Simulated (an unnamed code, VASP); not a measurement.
# Te2Pt (Moncheite) in two plane-wave programs, part 2 of 2

Aim: how closely do two programs agree when they are given the same cell, functional and k mesh? The cell is taken from a series of runs on this material, whose earlier steps may have relaxed, scaled, displaced or heated it; both programs get it as it stands.

VASP 6.6.1 and the unnamed code.

So far: The starting structure; the unnamed code: zone-centre phonons, LDA.

### 3. VASP: zone-centre phonons, LDA

Level of this step: LDA; plane waves and PAW (Te, Pt) (VASP).

The same cell, functional (in two slightly different forms), mesh and smearing now go to VASP, with its own data sets.

Lines of VASP's logs that name or quote its potential files are left out.

Contents of INCAR:

```
SYSTEM = Te2Pt
PREC = Accurate
ENCUT = 500
EDIFF = 1E-08
NELM = 120
ISMEAR = 1
SIGMA = 0.15
LREAL = .FALSE.
ALGO = Normal
GGA = CA
NBANDS = 17
LASPH = .TRUE.
LORBIT = 11
LWAVE = .FALSE.
LCHARG = .FALSE.
ISIF = 2
IBRION = 8
GGA_COMPAT = .FALSE.
KPAR = 2
```

Contents of POSCAR:

```
Te2Pt
1.0
    4.0203354690      0.0000000000      0.0000000000
   -2.0101677345      3.4817126479      0.0000000000
    0.0000000000      0.0000000000      5.0883991948
Te Pt
2 1
Direct
    0.3333333333      0.6666666667      0.2633720966
    0.6666666667      0.3333333333      0.7366279034
    0.0000000000      0.0000000000      0.0000000000
```

Contents of KPOINTS:

```
Automatic mesh
0
Gamma
12 12 8
0 0 0
```

The projector-augmented-wave data sets are Te and Pt (LDA family, release 64).

Started as:

```
$ mpirun -np 2 vasp_std
```

Numbers of over 12 decimals in the logs are rounded to 6 here.

Log:

```text
[banner, memory and clock lines left out]
running    2 mpi-ranks, on    1 nodes
 distrk:  each k-point on    1 cores,    2 groups
 distr:  one band on    1 cores,    1 groups

 POSCAR found type information on POSCAR TePt
 POSCAR found :  2 types and       3 ions
 LDA part: xc-table for (Slater(with rela. corr.)+CA(PZ))
 , standard interpolation
 POSCAR, INCAR and KPOINTS ok, starting setup
 FFT: planning ... GRIDC
 FFT: planning ... GRID_SOFT
 FFT: planning ... GRID
 WAVECAR not read
 entering main loop
       N       E                     dE             d eps       ncg     rms          rms(c)
DAV:   1     0.101538248730E+03    0.10154E+03   -0.91917E+03  4478   0.107E+03
DAV:   2    -0.125096672034E+02   -0.11405E+03   -0.11075E+03  5668   0.199E+02
DAV:   3    -0.167865099576E+02   -0.42768E+01   -0.42343E+01  5321   0.399E+01
DAV:   4    -0.168413259714E+02   -0.54816E-01   -0.54796E-01  6043   0.494E+00
DAV:   5    -0.168422995157E+02   -0.97354E-03   -0.97351E-03  5654   0.564E-01    0.138E+01
DAV:   6    -0.165281237585E+02    0.31418E+00   -0.21737E+00  4628   0.124E+01    0.889E+00
DAV:   7    -0.164220064402E+02    0.10612E+00   -0.55031E-01  4603   0.716E+00    0.385E+00
DAV:   8    -0.163858436079E+02    0.36163E-01   -0.85040E-02  4799   0.243E+00    0.947E-01
DAV:   9    -0.163846715061E+02    0.11721E-02   -0.71941E-03  5143   0.649E-01    0.480E-01
DAV:  10    -0.163845488686E+02    0.12264E-03   -0.99354E-04  5062   0.212E-01    0.816E-02
DAV:  11    -0.163845263894E+02    0.22479E-04   -0.13913E-04  4975   0.792E-02    0.342E-02
DAV:  12    -0.163845269369E+02   -0.54754E-06   -0.87580E-06  5608   0.192E-02    0.265E-02
DAV:  13    -0.163845266980E+02    0.23890E-06   -0.11113E-06  4966   0.638E-03    0.676E-03
DAV:  14    -0.163845263062E+02    0.39180E-06   -0.13912E-06  4791   0.983E-03    0.197E-03
DAV:  15    -0.163845263112E+02   -0.49931E-08   -0.73653E-08  5133   0.169E-03
   1 F= -.16384526E+02 E0= -.16384259E+02  d E =-.800505E-03
 Linear response reoptimize wavefunctions to high precision
DAV:   1    -0.163845263105E+02    0.73851E-09   -0.56856E-09  4789   0.652E-04
DAV:   2    -0.163845263105E+02   -0.32742E-10   -0.17355E-10  2378   0.929E-05
 Linear response DOF=           4
 Linear response progress:
  Degree of freedom:   1/  4
       N       E                     dE             d eps       ncg     rms          rms(c)
RMM:   1    -0.447085521917E-01   -0.44709E-01    0.33544E-02 49242   0.111E+00
RMM:   2    -0.437297777503E-01    0.97877E-03   -0.15554E-03 30794   0.228E-01    0.941E-02
RMM:   3    -0.436036471762E-01    0.12613E-03   -0.66910E-05 32509   0.498E-02    0.612E-02
RMM:   4    -0.434874444359E-01    0.11620E-03   -0.27181E-05 33700   0.264E-02    0.833E-03
RMM:   5    -0.434852567148E-01    0.21877E-05   -0.85010E-07 34084   0.556E-03    0.475E-03
RMM:   6    -0.434852167788E-01    0.39936E-07    0.67773E-09 34547   0.181E-03    0.182E-03
RMM:   7    -0.434854358795E-01   -0.21910E-06    0.13816E-07 34870   0.500E-04    0.696E-04
RMM:   8    -0.434851995106E-01    0.23637E-06    0.21047E-07 35162   0.164E-04    0.136E-04
RMM:   9    -0.434850622681E-01    0.13724E-06    0.79309E-08 35282   0.709E-05    0.284E-05
RMM:  10    -0.434850547999E-01    0.74682E-08   -0.18883E-08 35573   0.449E-05    0.131E-05
 first order change of Fermi-energy  -0.46489E-05
 force on displaced ion       1 direction 1 :  -5.721   0.000  -0.000
 Linear response progress:
  Degree of freedom:   2/  4
       N       E                     dE             d eps       ncg     rms          rms(c)
RMM:   1    -0.561822163286E-01   -0.56182E-01    0.33277E-02 10754   0.111E+00
RMM:   2    -0.541932564784E-01    0.19890E-02   -0.17209E-03  6928   0.236E-01    0.141E-01
RMM:   3    -0.540260973132E-01    0.16716E-03   -0.16001E-04  7387   0.707E-02    0.975E-02
RMM:   4    -0.539144654846E-01    0.11163E-03   -0.57661E-05  7432   0.438E-02    0.518E-02
RMM:   5    -0.538513783795E-01    0.63087E-04   -0.19485E-05  7502   0.233E-02    0.107E-02
RMM:   6    -0.538583222294E-01   -0.69438E-05   -0.64811E-07  7593   0.509E-03    0.562E-03
RMM:   7    -0.538587355890E-01   -0.41336E-06   -0.85540E-08  7680   0.179E-03    0.132E-03
RMM:   8    -0.538578823257E-01    0.85326E-06   -0.50917E-08  7706   0.801E-04    0.454E-04
RMM:   9    -0.538576336756E-01    0.24865E-06   -0.41168E-08  7918   0.119E-04    0.928E-05
RMM:  10    -0.538576403738E-01   -0.66982E-08   -0.20591E-08  7906   0.694E-05    0.598E-05
 first order change of Fermi-energy  -0.68618E+00
 force on displaced ion       1 direction 3 :  -0.000   0.000  -8.405
 Linear response progress:
  Degree of freedom:   3/  4
       N       E                     dE             d eps       ncg     rms          rms(c)
RMM:   1    -0.260600092479E+00   -0.26060E+00   -0.26809E-01 18413   0.328E+00
RMM:   2    -0.254503282546E+00    0.60968E-02   -0.64291E-03 16327   0.477E-01    0.166E-01
RMM:   3    -0.254514964955E+00   -0.11682E-04   -0.25676E-04 17636   0.103E-01    0.101E-01
RMM:   4    -0.254990072629E+00   -0.47511E-03   -0.36044E-04 18392   0.104E-01    0.147E-02
RMM:   5    -0.254978957097E+00    0.11116E-04   -0.21211E-05 18103   0.280E-02    0.748E-03
RMM:   6    -0.255006340850E+00   -0.27384E-04   -0.55905E-07 18724   0.483E-03    0.172E-03
RMM:   7    -0.254985992135E+00    0.20349E-04   -0.13835E-07 18670   0.168E-03    0.742E-04
RMM:   8    -0.254981301124E+00    0.46910E-05   -0.22347E-07 18529   0.123E-03    0.100E-04
RMM:   9    -0.254980674098E+00    0.62703E-06   -0.12630E-07 19418   0.338E-04    0.836E-05
RMM:  10    -0.254980758153E+00   -0.84056E-07   -0.44610E-09 19079   0.147E-04    0.243E-05
RMM:  11    -0.254980760527E+00   -0.23730E-08   -0.43447E-08 20390   0.740E-05    0.108E-05
 first order change of Fermi-energy   0.36719E-04
 force on displaced ion       3 direction 1 : -12.241   0.000   0.000
 Linear response progress:
  Degree of freedom:   4/  4
       N       E                     dE             d eps       ncg     rms          rms(c)
RMM:   1    -0.271110221412E+00   -0.27111E+00   -0.26964E-01  7656   0.328E+00
RMM:   2    -0.264884118154E+00    0.62261E-02   -0.62662E-03  6705   0.493E-01    0.182E-01
RMM:   3    -0.264777100093E+00    0.10702E-03   -0.38051E-04  7271   0.120E-01    0.105E-01
RMM:   4    -0.265126629959E+00   -0.34953E-03   -0.41078E-04  7489   0.106E-01    0.223E-02
RMM:   5    -0.265181690790E+00   -0.55061E-04   -0.23557E-05  7326   0.278E-02    0.740E-03
RMM:   6    -0.265186462920E+00   -0.47721E-05   -0.23790E-07  7682   0.385E-03    0.241E-03
RMM:   7    -0.265169573019E+00    0.16890E-04   -0.12550E-07  7658   0.143E-03    0.905E-04
RMM:   8    -0.265160372283E+00    0.92007E-05    0.15724E-08  7738   0.652E-04    0.209E-04
RMM:   9    -0.265159206463E+00    0.11658E-05   -0.38957E-08  7820   0.251E-04    0.623E-05
RMM:  10    -0.265159006603E+00    0.19986E-06   -0.37027E-08  7890   0.971E-05    0.119E-05
RMM:  11    -0.265158940833E+00    0.65770E-07   -0.29845E-08  8194   0.602E-05    0.697E-06
RMM:  12    -0.265158970403E+00   -0.29570E-07   -0.11724E-08  7756   0.533E-05    0.166E-06
RMM:  13    -0.265158974325E+00   -0.39219E-08   -0.65112E-09  7920   0.525E-05    0.726E-07
 first order change of Fermi-energy  -0.30682E-03
 force on displaced ion       3 direction 3 :   0.000   0.000 -11.023
 Linear response finished
```

Parts of OUTCAR (step 3):

```text
ion  position               nearest neighbor table
   1  0.333  0.667  0.263-   3 2.68   3 2.68   3 2.68   2 3.34   2 3.34   2 3.34   2 3.55   2 3.55
                             2 3.55
   2  0.667  0.333  0.737-   3 2.68   3 2.68   3 2.68   1 3.34   1 3.34   1 3.34   1 3.55   1 3.55
                             1 3.55
   3  0.000  0.000  0.000-   1 2.68   2 2.68   2 2.68   1 2.68   2 2.68   1 2.68

  LATTYP: Found a hexagonal cell.
 ALAT       =     4.0203354690
 C/A-ratio  =     1.2656653242

 Subroutine GETGRP returns: Found 12 space group operations
 (whereof 12 operations were pure point group operations)

The static configuration has the point symmetry D_3d.

 Found    131 irreducible k-points:

   k-points           NKPTS =    131   k-points in BZ     NKDIM =    131   number of bands    NBANDS=     17

   dimension x,y,z NGX =    30 NGY =   30 NGZ =   40
   dimension x,y,z NGXF=    60 NGYF=   60 NGZF=   80

   ENCUT  =  500.0 eV  36.75 Ry    6.06 a.u.   7.33  7.33  9.28*2*pi/ulx,y,z

   NELECT =      22.0000    total number of electrons

 k-points in reciprocal lattice and weights: Automatic mesh
   0.00000000  0.00000000  0.00000000       0.001
   0.08333333  0.00000000  0.00000000       0.005
   0.16666667  0.00000000  0.00000000       0.005
   0.25000000  0.00000000  0.00000000       0.005
   0.33333333  0.00000000  0.00000000       0.005
   0.41666667  0.00000000  0.00000000       0.005
   0.50000000  0.00000000  0.00000000       0.003
   0.08333333  0.08333333  0.00000000       0.005
   0.16666667  0.08333333  0.00000000       0.010
[...]
0.33333333  0.25000000  0.50000000       0.010
   0.33333333  0.33333333  0.50000000       0.002

 average (electrostatic) potential at core
       1 -86.9759       2 -86.9759       3 -65.8720

  Total        0.0925836      0.0925836      0.0541870     -0.0000000      0.0000000     -0.0000000
  in kB        2.0826109      2.0826109      1.2189038     -0.0000000      0.0000000     -0.0000000
  external PRESSURE =       1.7947086 kB  Pullay stress =       0.0000000 kB

  energy-cutoff  :      500.00
  volume of cell :       71.23
      direct lattice vectors                 reciprocal lattice vectors
     4.020335469  0.000000000  0.000000000     0.248735462  0.143607486  0.000000000
    -2.010167734  3.481712648  0.000000000     0.000000000  0.287214972  0.000000000
     0.000000000  0.000000000  5.088399195     0.000000000  0.000000000  0.196525461

 POSITION                                       TOTAL-FORCE (eV/Angst)
 -----------------------------------------------------------------------------------
     -0.00000      2.32114      1.34014         0.000000      0.000000      0.041357
      2.01017      1.16057      3.74826        -0.000000      0.000000     -0.041357
      0.00000      0.00000      0.00000        -0.000000      0.000000      0.000000
 -----------------------------------------------------------------------------------
    total drift:                               -0.000000     -0.000000     -0.000000

 Eigenvectors and eigenvalues of the dynamical matrix
 ----------------------------------------------------

   1 f  =    5.202432 THz    32.687842 2PiTHz  173.534440 cm-1    21.515519 meV
             X         Y         Z           dx          dy          dz
     -0.000000  2.321142  1.340142     0.000002   -0.465500   -0.000000
      2.010168  1.160571  3.748257     0.000002   -0.465500   -0.000000
      0.000000  0.000000  0.000000    -0.000004    0.752742    0.000000

   2 f  =    5.202432 THz    32.687842 2PiTHz  173.534440 cm-1    21.515519 meV
             X         Y         Z           dx          dy          dz
     -0.000000  2.321142  1.340142    -0.465500   -0.000002    0.000000
      2.010168  1.160571  3.748257    -0.465500   -0.000002   -0.000000
      0.000000  0.000000  0.000000     0.752742    0.000004    0.000000

   3 f  =    4.936098 THz    31.014419 2PiTHz  164.650508 cm-1    20.414052 meV
             X         Y         Z           dx          dy          dz
     -0.000000  2.321142  1.340142     0.000000    0.000000   -0.465423
      2.010168  1.160571  3.748257     0.000000    0.000000   -0.465423
      0.000000  0.000000  0.000000     0.000000   -0.000000    0.752837

   4 f  =    4.652100 THz    29.230006 2PiTHz  155.177353 cm-1    19.239531 meV
             X         Y         Z           dx          dy          dz
     -0.000000  2.321142  1.340142    -0.000000    0.000000    0.707107
      2.010168  1.160571  3.748257    -0.000000   -0.000000   -0.707107
      0.000000  0.000000  0.000000     0.000000    0.000000   -0.000000

   5 f  =    3.191642 THz    20.053679 2PiTHz  106.461723 cm-1    13.199565 meV
             X         Y         Z           dx          dy          dz
     -0.000000  2.321142  1.340142    -0.000000   -0.707107    0.000000
      2.010168  1.160571  3.748257     0.000000    0.707107   -0.000000
      0.000000  0.000000  0.000000     0.000000    0.000000   -0.000000

   6 f  =    3.191642 THz    20.053679 2PiTHz  106.461723 cm-1    13.199565 meV
             X         Y         Z           dx          dy          dz
     -0.000000  2.321142  1.340142     0.707107   -0.000000    0.000000
      2.010168  1.160571  3.748257    -0.707107    0.000000   -0.000000
      0.000000  0.000000  0.000000    -0.000000   -0.000000    0.000000

   7 f/i=    0.000022 THz     0.000139 2PiTHz    0.000738 cm-1     0.000091 meV
             X         Y         Z           dx          dy          dz
     -0.000000  2.321142  1.340142     0.000000   -0.000000    0.532336
      2.010168  1.160571  3.748257     0.000000   -0.000000    0.532336
      0.000000  0.000000  0.000000     0.000000   -0.000000    0.658207

   8 f/i=    0.000727 THz     0.004566 2PiTHz    0.024243 cm-1     0.003006 meV
             X         Y         Z           dx          dy          dz
     -0.000000  2.321142  1.340142     0.030011    0.531422    0.000000
      2.010168  1.160571  3.748257     0.030011    0.531422    0.000000
      0.000000  0.000000  0.000000     0.037118    0.657269    0.000000

   9 f/i=    0.000727 THz     0.004566 2PiTHz    0.024243 cm-1     0.003006 meV
             X         Y         Z           dx          dy          dz
     -0.000000  2.321142  1.340142    -0.531422    0.030011    0.000000
      2.010168  1.160571  3.748257    -0.531422    0.030011    0.000000
      0.000000  0.000000  0.000000    -0.657269    0.037118    0.000000

 ELASTIC MODULI CONTR FROM IONIC RELAXATION (kBar)
 Direction    XX          YY          ZZ          XY          YZ          ZX
 --------------------------------------------------------------------------------
 XX        -435.6932   -269.0151   -386.3350      0.0000    175.6267     -0.0000
 YY        -269.0151   -435.6932   -386.3350      0.0000   -175.6267     -0.0000
 ZZ        -386.3350   -386.3350   -423.5930      0.0000     -0.0000     -0.0000
 XY           0.0000      0.0000      0.0000    -83.3391      0.0000    144.6481
 YZ         175.6267   -175.6267     -0.0000      0.0000   -370.1116     -0.0000
 ZX          -0.0000     -0.0000     -0.0000    144.6481     -0.0000   -251.0595
 --------------------------------------------------------------------------------
```

### 4. Differences

Known differences besides the potentials themselves: the two LDA forms differ slightly; the data sets hold 50 valence electrons in the unnamed code (on its default PAW (the set named soft_2) files) and 22 in VASP; the cutoff is 420 eV in the unnamed code and 500 eV in VASP; VASP's log shows a relativistic correction to its local exchange, the unnamed code's none. Total energies have different zeros and are not compared.

Both answers:

```csv
quantity,unnamed code,VASP,difference
optical mode 1 to 2 (cm⁻¹),106.0,106.5,-0.44 %
optical mode 3 (cm⁻¹),154.4,155.2,-0.51 %
optical mode 4 (cm⁻¹),164.7,164.7,+0.05 %
optical mode 5 to 6 (cm⁻¹),173.3,173.5,-0.15 %
```

Modes are paired by rising frequency, not by their patterns, so a pair may set unlike modes beside each other; they are those without the splitting of longitudinal modes.

### 5. Summary of results

- r.m.s. difference of the optical zone-centre modes, each program's sorted by frequency (zone-centre phonons, LDA): 0.45 cm⁻¹
- difference in optical mode 3 (zone-centre phonons, LDA): -0.5 %

The r.m.s. difference of the optical zone-centre modes, each program's sorted by frequency is 0.45 cm⁻¹ (zone-centre phonons, LDA). The data sets hold unlike numbers of valence electrons (50 in the unnamed code and 22 in VASP), so part of the differences may come from the potentials. Among the rows given in per cent, the largest difference of the zone-centre phonons, LDA pair is in optical mode 3, -0.5 %. Such differences can come from data sets, numerical settings and the points named under the comparisons, not from the functional's error against experiment.

[Lines on the potential files, build, host, timing and source positions are cut from VASP's logs without a mark.]

[Logs are printed without paths, hosts, clocks, repeated set-up lines and the standing remarks that a program may print on its own settings, such as how far it seeks lower states.]

[Hosts, paths, dates, database ids (printed as entryN), source tags and the programs' standing remarks are cut or masked in the printed files.]

[VASP runs that did not converge can be left out without a line of their own.]
